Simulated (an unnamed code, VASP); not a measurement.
# Cross-check of Tl (hcp) between VASP and the unnamed code

One calculation is typed for both programs; each brings its own data sets. How far apart do they land? The cell is taken from a series of runs on this material, whose earlier steps may have relaxed, scaled, displaced or heated it; both programs get it as it stands.

Method: plane waves, with VASP 6.6.1 beside it; B3LYP, in the unnamed code.

## Step 1: The starting structure

Symmetry: P6_3/mmc, No. 194, hexagonal system. Conventional cell: a = 3.493 Å, b = 3.493 Å, c = 5.426 Å, α = 90.00°, β = 90.00°, γ = 120.00°. Tl has 12 Tl at 3.38 to 3.49 Å nearest.

## Step 2: unnamed code: single point, B3LYP

The unnamed code runs on its default PAW (the set named soft_2) files.

With cell and atoms fixed, the geometry can't cause a difference; cores, projectors, grids and the points listed under the comparison can.

The input, input.yaml:

```yaml
crystal:
  lattice:
    - [3.4925316477, 0.0, 0.0]
    - [-1.7462658239, 3.0246211304, 0.0]
    - [0.0, 0.0, 5.4264056734]
  atoms:
    - { symbol: Tl, position: [0.3333333333, 0.6666666667, 0.25] }
    - { symbol: Tl, position: [0.6666666667, 0.3333333333, 0.75] }
basis:
  ecutwfc: 420
  xc_grid: 2
hamiltonian:
  xc: b3lyp
kpoints:
  mp_grid: { grid: [7, 7, 4] }
scf:
  occupations: { method: fermi_dirac, width: 0.05 }
  max_iter: 150
output:
  forces: true
  stress: true
checkpoint:
  write: "../Tl.b3lyp.run"
  compress: false
  write_wavefunctions: false
  write_every: 100000
```

Run with:

```bash
$ dft run input.yaml --threads 8 --pin off --max-ram 13189MiB --backend cpu --events-out ev --progress --plain --runs-dir out
```

Numbers of over 12 decimals in the logs are rounded to 6 here.

The program printed:

```text
Warning: output.stress: scf.convergence.dr2_threshold = 1e-7 eV (the SCF's general default) is looser than the 2e-10 eV advised for a printed stress (1e-10 eV for each atom of the cell: 2). What an SCF threshold leaves in a stress goes as its square root, and in the free energy as the threshold itself, and one threshold admits the most on a small cell: [figures from the program's tests cut] Set scf.convergence.dr2_threshold to 2e-10 eV or tighter. The threshold is an SCF's pass mark: one that does not reach it within its budget of iterations ends unconverged, or closes short of it on a stop that the run arms, and scf.convergence.dr2_threshold's page says what that costs each kind of run
Warning: output.stress: scf.exx.energy_threshold = 1e-6 eV is looser than the 2e-8 eV advised for a stress under a hybrid functional (1e-8 eV for each atom of the cell: 2). Every SCF of the exchange loop can meet its threshold on dr2 while the loop round them stops early: no threshold on dr2 bounds what that leaves in the stress. Set scf.exx.energy_threshold to 2e-8 eV or tighter. The threshold is the loop's pass mark: a loop that does not reach it within its budget of cycles ends unconverged, and scf.exx.energy_threshold's page has the law
Engine: dft, aarch64-unknown-linux-gnu
Pseudopotentials: kind: paw
Pseudopotential: Tl, paw, valence charge 13, recommended cutoff 420 eV (normal), Tl.paw
Functional definition: B3LYP
  parameter a0 = 0.2
  parameter ax = 0.72
  parameter ac = 0.81
  exchange = (1 - a0 - ax)*slater_x + ax*b88_x + a0*exact_x
  correlation = (1 - ac)*vwn_rpa_c + ac*lyp_c
Crystal: 2 atoms, lattice volume = 57.322 Å³
Basis set: ecut = 420 eV, 1105 PW (Γ), exchange–correlation on 48×48×80 points (8 copies of the dense FFT grid, shifted against one another)
Bands: 17, of which v1, the nominal top of the filled ones, is band 13 counted from 1 (12 counted from 0)
Symmetry: 24 space group operations
Space group: P63/mmc (ITA 194), of the structure as read, at distance tolerance 3.9e-5 Å
k-points: 24 of 196
Non-local potential: Tl, projectors of the file, l = 0: 2, l = 1: 2, l = 2: 2, l = 3: 1
PAW form: soft (Blöchl's): semilocal exchange-correlation on the pseudo side does not see the compensation charge
PAW frozen core: Tl, regenerated for the run's functional, and the local potential with it (the file was generated under x = pbe(κ = 0.804, μ = 0.219515), c = pbe(β = 0.066725))
PAW one-centre angular grid: Tl, 590 points (default); XC on 64 Gauss nodes
Initial density: superposition of atomic densities (neutral atoms: chi_scale 0, normalization atom), corrected by the library's trained network
Initial wavefunctions: pseudopotential atomic-orbital guess
Functional: x = 0.1 slater + 0.9 b88, c = 0.19 vwn_rpa + 0.81 lyp, warm-up for x = 0.08 slater + 0.72 b88 + 0.2 exact, c = 0.19 vwn_rpa + 0.81 lyp
SCF iter   1: F=—  HF=-22917.198987 eV  |F-HF|=—  |Δ(HF+E_count)|=         —  Δρ=4.29e-3  dr2=8.56e-3  ethr=1.77e-3  ⟨swp⟩=7.1  Hψ=1749  notcnv=0
preconditioner: auto → none  [insulator: Δε(μ)=0.131 eV  Ē_g=13.833 eV  σ=0.050 eV  W_gap=0.57  n_scr=22 (ndim 8)  ℏωp=25.0 eV  f_vac=0.000  D(μ)=1.94/eV (n_scr^D=22)]
SCF iter   2: F=—  HF=-22917.199715 eV  |F-HF|=—  |Δ(HF+E_count)|=   7.29e-4  Δρ=2.04e-3  dr2=1.89e-3  ethr=3.29e-5  ⟨swp⟩=3.6  Hψ=870  notcnv=0  defer=10
iter 3 solved again at ethr=1.67e-8 eV; its pass at ethr=7.27e-6 eV (dr2=4.35e-6 eV) is discarded
SCF iter   3: F=—  HF=-22917.200191 eV  |F-HF|=—  |Δ(HF+E_count)|=   4.76e-4  Δρ=1.18e-4  dr2=4.17e-6  ethr=1.67e-8  ⟨swp⟩=4.9  Hψ=2161  notcnv=0  defer=2
SCF iter   4: F=—  HF=-22917.200196 eV  |F-HF|=—  |Δ(HF+E_count)|=   5.25e-6  Δρ=1.69e-5  dr2=1.42e-7  ethr=1.61e-8  ⟨swp⟩=3.0  Hψ=804  notcnv=0  defer=1
SCF iter   5: F=—  HF=-22917.200196 eV  |F-HF|=—  |Δ(HF+E_count)|=   4.30e-8  Δρ=5.37e-6  dr2=1.93e-8  ethr=5.47e-10  ⟨swp⟩=4.0  Hψ=1083  notcnv=0
SCF iter   6: F=-22917.200196 eV  HF=-22917.200196 eV  |F-HF|=5.13e-10  |Δ(HF+E_count)|=   7.30e-9  Δρ=9.96e-7  dr2=3.42e-10  ethr=7.43e-11  ⟨swp⟩=3.0  Hψ=1018  notcnv=0
SCF 1 converged in 6 iterations: F = -22917.200196 eV  dr2 = 3.42e-10
  greatest PAW one-centre occupation: 0.963 electrons in one spin orbital (limit 2), on the Tl atom at site 1 (counted from 0), in its partial waves of l = 2
Initial density: handed on by an earlier stage of this run
Initial wavefunctions: those handed on with the density
Functional: x = 0.08 slater + 0.72 b88 + 0.2 exact, c = 0.19 vwn_rpa + 0.81 lyp
Frozen-core exchange: fock
iter 1 solved again at ethr=2.50e-5 eV; its pass at ethr=1.00e-1 eV (dr2=6.49e-3 eV) is discarded
SCF iter   1: F=—  HF=-22918.215037 eV  |F-HF|=—  |Δ(HF+E_count)|=         —  Δρ=4.10e-3  dr2=8.63e-3  ethr=2.50e-5  ⟨swp⟩=5.2  Hψ=2162  notcnv=0
preconditioner: auto → none  [insulator: Δε(μ)=0.322 eV  Ē_g=15.932 eV  σ=0.050 eV  W_gap=0.90  n_scr=22 (ndim 8)  ℏωp=25.0 eV  f_vac=0.000  D(μ)=0.37/eV (n_scr^D=0)]
SCF iter   2: F=—  HF=-22918.212272 eV  |F-HF|=—  |Δ(HF+E_count)|=   2.76e-3  Δρ=8.17e-4  dr2=9.19e-4  ethr=2.50e-5  ⟨swp⟩=3.0  Hψ=994  notcnv=0
SCF iter   3: F=—  HF=-22918.212427 eV  |F-HF|=—  |Δ(HF+E_count)|=   1.54e-4  Δρ=3.15e-4  dr2=7.44e-4  ethr=8.21e-7  ⟨swp⟩=3.9  Hψ=873  notcnv=0
SCF iter   4: F=—  HF=-22918.218859 eV  |F-HF|=—  |Δ(HF+E_count)|=   6.43e-3  Δρ=5.20e-4  dr2=1.09e-4  ethr=1.20e-7  ⟨swp⟩=5.0  Hψ=1588  notcnv=0
SCF iter   5: F=-22918.218824 eV  HF=-22918.218824 eV  |F-HF|=4.28e-8  |Δ(HF+E_count)|=   3.45e-5  Δρ=3.94e-5  dr2=5.94e-6  ethr=1.20e-7  ⟨swp⟩=3.0  Hψ=1036  notcnv=0
SCF 2 stopped early in 5 iterations: F = -22918.218824 eV  dr2 = 5.94e-6
  greatest PAW one-centre occupation: 0.965 electrons in one spin orbital (limit 2), on the Tl atom at site 1 (counted from 0), in its partial waves of l = 2
hybrid outer 1: dexx = +6.793e-3 eV, tail = 1.52e-5 eV
Frozen-core exchange: fock
SCF iter   1: F=—  HF=-22918.218716 eV  |F-HF|=—  |Δ(HF+E_count)|=         —  Δρ=3.34e-5  dr2=3.89e-6  ethr=2.92e-7  ⟨swp⟩=5.8  Hψ=1041  notcnv=0
preconditioner: auto → none  [insulator: Δε(μ)=0.421 eV  Ē_g=15.876 eV  σ=0.050 eV  W_gap=0.93  n_scr=22 (ndim 8)  ℏωp=25.0 eV  f_vac=0.000  D(μ)=0.22/eV (n_scr^D=0)]
SCF iter   2: F=—  HF=-22918.218716 eV  |F-HF|=—  |Δ(HF+E_count)|=   2.72e-7  Δρ=7.57e-6  dr2=3.52e-6  ethr=1.52e-9  ⟨swp⟩=4.2  Hψ=1087  notcnv=0
SCF iter   3: F=—  HF=-22918.218802 eV  |F-HF|=—  |Δ(HF+E_count)|=   8.60e-5  Δρ=1.03e-5  dr2=9.89e-8  ethr=8.55e-11  ⟨swp⟩=5.0  Hψ=1513  notcnv=0
SCF iter   4: F=—  HF=-22918.218802 eV  |F-HF|=—  |Δ(HF+E_count)|=   1.54e-8  Δρ=1.73e-6  dr2=3.15e-8  ethr=8.55e-11  ⟨swp⟩=3.0  Hψ=1037  notcnv=0
SCF iter   5: F=-22918.218802 eV  HF=-22918.218802 eV  |F-HF|=5.46e-10  |Δ(HF+E_count)|=   2.01e-7  Δρ=1.76e-6  dr2=3.42e-9  ethr=4.08e-12  ⟨swp⟩=4.7  Hψ=1377  notcnv=0  defer=1
SCF 3 converged in 5 iterations: F = -22918.218802 eV  dr2 = 3.42e-9
  Residual-converged pass: ⟨swp⟩=2.0  Hψ=592  notcnv=0  max |occ|·‖R‖ = 2.4e-6 eV (tolerance 2.4e-6 eV)  dr2=3.42e-9  dr2_onsite=2.18e-10  max |Δocc| = 8.1e-14
hybrid outer 2: dexx = +4.776e-7 eV, tail = 7.64e-9 eV, Δε = 5.55e-3 eV (about 1.69e-4 eV left of the loop's levels)
hybrid SCF converged: 2 outer / 10 inner (+6 warm-up), last move |dexx| = 4.78e-7 eV, tail = 7.64e-9 eV
Stability not checked: this state was not tested for a lower state beside it, because the functional holds exact exchange (a hybrid, or Hartree-Fock), whose exchange loop this test does not read (fock_operator; see scf.lower_state_search)
Free energy (F): -22918.218802 eV
Frozen-core exchange: fock
Harris-Foulkes:  -22918.218802 eV  (|F-HF|=5.46e-10)
Internal energy: -22918.216299 eV  (E = F + TS)
E sigma→0 (E₀):  -22918.217551 eV
Entropy (-TS):   -0.002503 eV (-1.251 meV/atom)
Fermi energy:    10.704591 eV
--- Per-component energies (eV) ---
  E_band       = -19.853220
  E_kinetic    = 669.665069
  E_local      = -1753.489667  (includes V_loc(G=0)·N_el)
  E_nonlocal   = 631.326734
  E_hartree    = 650.583495
  E_xc         = -376.269125
  E_vxc        = -230.425479  (∫ρ·V_xc dr)
  E_exx        = -53.018173  (= α·E_x^exact, valence–valence)
  E_paw        = -20391.703669  (= ΣΔE_a)
  E_vpaw       = -532.060907  (= ΣTr[D̂ρ^β])
  E_aug_tail   = 0.000061  (compensation charges beyond the density's cutoff)
  E_ewald      = -2295.855058
  E_core_change = 0.544034  (= ΣΔE_core)
  E_smearing   = -0.002503  (= −TS)
  E_closure    = -0.000000  (closes the sum)
  Σ components = -22918.218802   (vs F -22918.218802, Δ=-3.64e-12)
--- Forces (eV/Å), atoms counted from 1 ---
  atom   1  Tl    -0.00000000    -0.00000000     0.00000000
  atom   2  Tl     0.00000000     0.00000000     0.00000000
  max |Σ_I F_I| component: 4.63e-18 eV/Å
--- Stress (GPa, compression-positive) ---
        6.338469       0.000000       0.000000
       -0.000000       6.338469       0.000000
        0.000000       0.000000       3.493590
  P = ⅓ Tr σ = 5.3902 GPa (53.902 kbar)
--- Band table (eV; the first three rows and the last of 24) ---
  k-point 0: bands = [... 9 lower, -2.3269, -0.7977, 4.9043, 7.4607, 18.9276, 18.9276]
  k-point 1: bands = [... 9 lower, -2.3475, -0.4062, 2.8869, 10.3755, 19.2244, 19.2244]
  k-point 2: bands = [... 9 lower, -2.4355, 0.8274, 0.8274, 14.9544, 14.9544, 20.0022]
  k-point 23: bands = [... 9 lower, -2.3085, 5.2233, 5.2233, 9.3348, 9.3348, 11.7927]
  guard bands above this table: 2 of the run's 17 bands. The solve was not asked for them (output.publish_guard_bands: true or output.eigenvalues: true publishes all)
```

It took 48 s on 8 threads of Arm Neoverse N1, overloaded host.

In the SCF lines HF is the Harris–Foulkes energy and dr2 the Hartree energy of the density residual, in eV; the loop may stop once dr2 is under the threshold and the program's other checks hold. Hψ counts applications of the Hamiltonian.

The run ends at a pressure of 5.39 GPa.

## Step 3: VASP: single point, B3LYP

The same cell, functional (in two slightly different forms), mesh and smearing now go to VASP, with its own data sets.

Lines of VASP's logs that name or quote its potential files are left out.

The run reads the wave functions of an earlier VASP run, which isn't shown here.

The input, INCAR:

```
SYSTEM = Tl
PREC = Accurate
ENCUT = 400
EDIFF = 1E-06
NELM = 100
ISMEAR = -1
SIGMA = 0.05
LREAL = .FALSE.
ALGO = Normal
LHFCALC = .TRUE.
AEXX = 0.2
GGA = B3
AGGAX = 0.72
AGGAC = 0.81
ALDAC = 0.19
LASPH = .TRUE.
NBANDS = 19
PRECFOCK = Fast
LORBIT = 11
LWAVE = .FALSE.
LCHARG = .FALSE.
KPAR = 8
ISIF = 2
```

The input, POSCAR:

```
Tl
1.0
    3.4925316477      0.0000000000      0.0000000000
   -1.7462658239      3.0246211304      0.0000000000
    0.0000000000      0.0000000000      5.4264056734
Tl
2
Direct
    0.3333333333      0.6666666667      0.2500000000
    0.6666666667      0.3333333333      0.7500000000
```

The input, KPOINTS:

```
Automatic mesh
0
Gamma
7 7 4
0 0 0
```

The projector-augmented-wave data sets are Tl_d (PBE family, release 64).

Run with:

```bash
$ mpirun -np 8 vasp_std
```

The program printed:

```text
[banner, memory and clock lines left out]
running    8 mpi-ranks, on    1 nodes
 distrk:  each k-point on    1 cores,    8 groups
 distr:  one band on    1 cores,    1 groups

 POSCAR found type information on POSCAR Tl
 POSCAR found :  1 types and       2 ions
|                                                                             |
|           W    W    AA    RRRRR   N    N  II  N    N   GGGG   !!!           |
|           W    W   A  A   R    R  NN   N  II  NN   N  G    G  !!!           |
|           W    W  A    A  R    R  N N  N  II  N N  N  G       !!!           |
|           W WW W  AAAAAA  RRRRR   N  N N  II  N  N N  G  GGG   !            |
|           WW  WW  A    A  R   R   N   NN  II  N   NN  G    G                |
|           W    W  A    A  R    R  N    N  II  N    N   GGGG   !!!           |
|                                                                             |
|     For optimal performance we recommend to set                             |
|       NCORE = 2 up to number-of-cores-per-socket                            |
|     NCORE specifies how many cores store one orbital (NPAR=cpu/NCORE).      |
|     This setting can greatly improve the performance of VASP for DFT.       |
|     The default, NCORE=1 might be grossly inefficient on modern             |
|     multi-core architectures or massively parallel machines. Do your        |
|     Unfortunately you need to use the default for GW and RPA                |
|     calculations (for HF NCORE is supported but not extensively tested      |
|     yet).                                                                   |
|                                                                             |

|                                                                             |
|               ----> ADVICE to this user running VASP <----                  |
|                                                                             |
|     You enforced a specific xc type in the INCAR file but a different       |
|     [... a line on the potential file left out ...]
|     I HOPE YOU KNOW WHAT YOU ARE DOING!                                     |
|                                                                             |

 LDA part: xc-table for (Slater(with rela. corr.)+VWN3), standard interpolation
 found WAVECAR, reading the header
 POSCAR, INCAR and KPOINTS ok, starting setup
 FFT: planning ... GRIDC
 FFT: planning ... GRID_SOFT
 FFT: planning ... GRID
 reading WAVECAR
 the WAVECAR file was read successfully
 initial charge from wavefunction
 entering main loop
       N       E                     dE             d eps       ncg     rms          rms(c)
DAV:   1    -0.417979144365E+01   -0.41798E+01   -0.29319E-01   915   0.346E+00    0.291E-01
DAV:   2    -0.418624665090E+01   -0.64552E-02   -0.47238E-03   986   0.437E-01    0.217E-01
DAV:   3    -0.418623625126E+01    0.10400E-04   -0.12925E-04   977   0.782E-02    0.134E-01
DAV:   4    -0.418623450152E+01    0.17497E-05   -0.39772E-05   945   0.418E-02    0.815E-02
DAV:   5    -0.418624094427E+01   -0.64427E-05   -0.15678E-05   941   0.271E-02    0.486E-02
DAV:   6    -0.418624614038E+01   -0.51961E-05   -0.56119E-06   749   0.168E-02    0.288E-02
DAV:   7    -0.418624918129E+01   -0.30409E-05   -0.22432E-06   735   0.118E-02    0.169E-02
DAV:   8    -0.418625076989E+01   -0.15886E-05   -0.81137E-07   582   0.709E-03    0.997E-03
DAV:   9    -0.418625154768E+01   -0.77779E-06   -0.36609E-07   489   0.480E-03
   1 F= -.41862515E+01 E0= -.41851167E+01  d E =-.226978E-02
```

Parts of OUTCAR (step 3):

```text
ion  position               nearest neighbor table
   1  0.333  0.667  0.250-   2 3.38   2 3.38   2 3.38   2 3.38   2 3.38   2 3.38
   2  0.667  0.333  0.750-   1 3.38   1 3.38   1 3.38   1 3.38   1 3.38   1 3.38

  LATTYP: Found a hexagonal cell.
 ALAT       =     3.4925316477
 C/A-ratio  =     1.5537169654

 Subroutine GETGRP returns: Found 24 space group operations
 (whereof 12 operations were pure point group operations)

The static configuration has the point symmetry D_3d.
 The point group associated with its full space group is D_6h.

 Found     24 irreducible k-points:

   k-points           NKPTS =     24   k-points in BZ     NKDIM =    196   number of bands    NBANDS=     19

   dimension x,y,z NGX =    24 NGY =   24 NGZ =   36
   dimension x,y,z NGXF=    48 NGYF=   48 NGZF=   72

   ENCUT  =  400.0 eV  29.40 Ry    5.42 a.u.   5.70  5.70  8.85*2*pi/ulx,y,z

   NELECT =      26.0000    total number of electrons

 k-points in reciprocal lattice and weights: Automatic mesh
   0.00000000  0.00000000  0.00000000       0.005
   0.14285714  0.00000000  0.00000000       0.031
   0.28571429  0.00000000  0.00000000       0.031
   0.42857143 -0.00000000  0.00000000       0.031
   0.14285714  0.14285714  0.00000000       0.031
   0.28571429  0.14285714  0.00000000       0.061
   0.42857143  0.14285714  0.00000000       0.031
   0.28571429  0.28571429  0.00000000       0.031
   0.00000000  0.00000000  0.25000000       0.010
[...]
0.42857143  0.14285714  0.50000000       0.031
   0.28571429  0.28571429  0.50000000       0.031

  exchange ACFDT corr.  =         0.00000000  see jH, gK, PRB 81, 115126

 average (electrostatic) potential at core
       1 -78.2625       2 -78.2625

 E-fermi :   6.9418

 k-point     1 :       0.0000    0.0000    0.0000
  band No.  band energies     occupation
    ...
      9      -6.0598      2.00000
     10      -6.0598      2.00000
     11      -4.5874      2.00000
     12       1.1374      2.00000
     13       3.6437      2.00000
     14      15.1550      0.00000
     15      15.1550      0.00000
     16      17.4203      0.00000
     17      17.4203      0.00000
     18      18.0239      0.00000
    ...

 k-point     2 :       0.1429    0.0000    0.0000
  band No.  band energies     occupation
    ...
      9      -6.1329      2.00000
     10      -6.0419      2.00000
     11      -4.1700      2.00000
     12       1.4081      2.00000
     13       4.1979      2.00000
     14      11.9716      0.00000
     15      13.8014      0.00000
     16      15.3918      0.00000
     17      17.9106      0.00000
     18      17.9262      0.00000
    ...

 k-point     3 :       0.2857    0.0000    0.0000
  band No.  band energies     occupation
    ...
      9      -6.1847      2.00000
     10      -6.0121      2.00000
     11      -2.8946      2.00000
     12       2.1316      2.00000
     13       5.7083      2.00000
     14       7.8602      0.00000
     15      12.0226      0.00000
     16      12.1078      0.00000
     17      14.7928      0.00000
     18      16.3510      0.00000
    ...

  Total        2.2851852      2.2851852      1.2708151     -0.0000000      0.0000000      0.0000000
  in kB       63.8716882     63.8716882     35.5197047     -0.0000000      0.0000000      0.0000000
  external PRESSURE =      54.4210270 kB  Pullay stress =       0.0000000 kB

  energy-cutoff  :      400.00
  volume of cell :       57.32
      direct lattice vectors                 reciprocal lattice vectors
     3.492531648  0.000000000  0.000000000     0.286325251  0.165309961  0.000000000
    -1.746265824  3.024621130  0.000000000     0.000000000  0.330619921  0.000000000
     0.000000000  0.000000000  5.426405673     0.000000000  0.000000000  0.184284047

 POSITION                                       TOTAL-FORCE (eV/Angst)
 -----------------------------------------------------------------------------------
     -0.00000      2.01641      1.35660        -0.000000      0.000000     -0.000000
      1.74627      1.00821      4.06980         0.000000     -0.000000      0.000000
 -----------------------------------------------------------------------------------
    total drift:                                0.000000      0.000000      0.000000

  FREE ENERGIE OF THE ION-ELECTRON SYSTEM (eV)
  ---------------------------------------------------
  free  energy   TOTEN  =        -4.1862515477 eV

  energy  without entropy=       -4.1839817639  energy(sigma->0) =       -4.18511666

 total charge
# of ion       s       p       d       tot
------------------------------------------
    1        1.215   0.397   9.658  11.270
    2        1.215   0.397   9.658  11.270
--------------------------------------------------
tot          2.429   0.795  19.317  22.540

[... 3 further parts left out ...]
```

The k-mesh is coarse for a metal.

The run ends at a pressure of 5.44 GPa.

## Step 4: Comparison

Known differences besides the potentials themselves: exact exchange at q = 0 is treated differently, which shows on coarse meshes; VASP keeps PBE cores, the unnamed code makes them for the functional; the cutoff is 420 eV in the unnamed code and 400 eV in VASP; VASP's log shows a relativistic correction to its local exchange, the unnamed code's none; VASP takes a coarser grid for exact exchange (PRECFOCK = Fast). Total energies have different zeros and are not compared.

Both answers:

```tsv
quantity	unnamed code	VASP	difference
pressure (GPa)	5.39	5.44	-0.05
```

## Step 5: Results

- difference in pressure (single point, B3LYP): -0.052 GPa

What this shows: The difference in pressure is -0.052 GPa (single point, B3LYP), within the 1 GPa picked in this series as the mark of a large difference. Such differences can come from data sets, numerical settings and the points named under the comparisons, not from the functional's error against experiment.

[Lines on the potential files, build, host, timing and source positions are cut from VASP's logs without a mark.]

[Logs are printed without paths, hosts, clocks, repeated set-up lines and the standing remarks that a program may print on its own settings, such as how far it seeks lower states.]

[Hosts, paths, dates, database ids (printed as entryN), source tags and the programs' standing remarks are cut or masked in the printed files.]

[VASP runs that did not converge can be left out without a line of their own.]
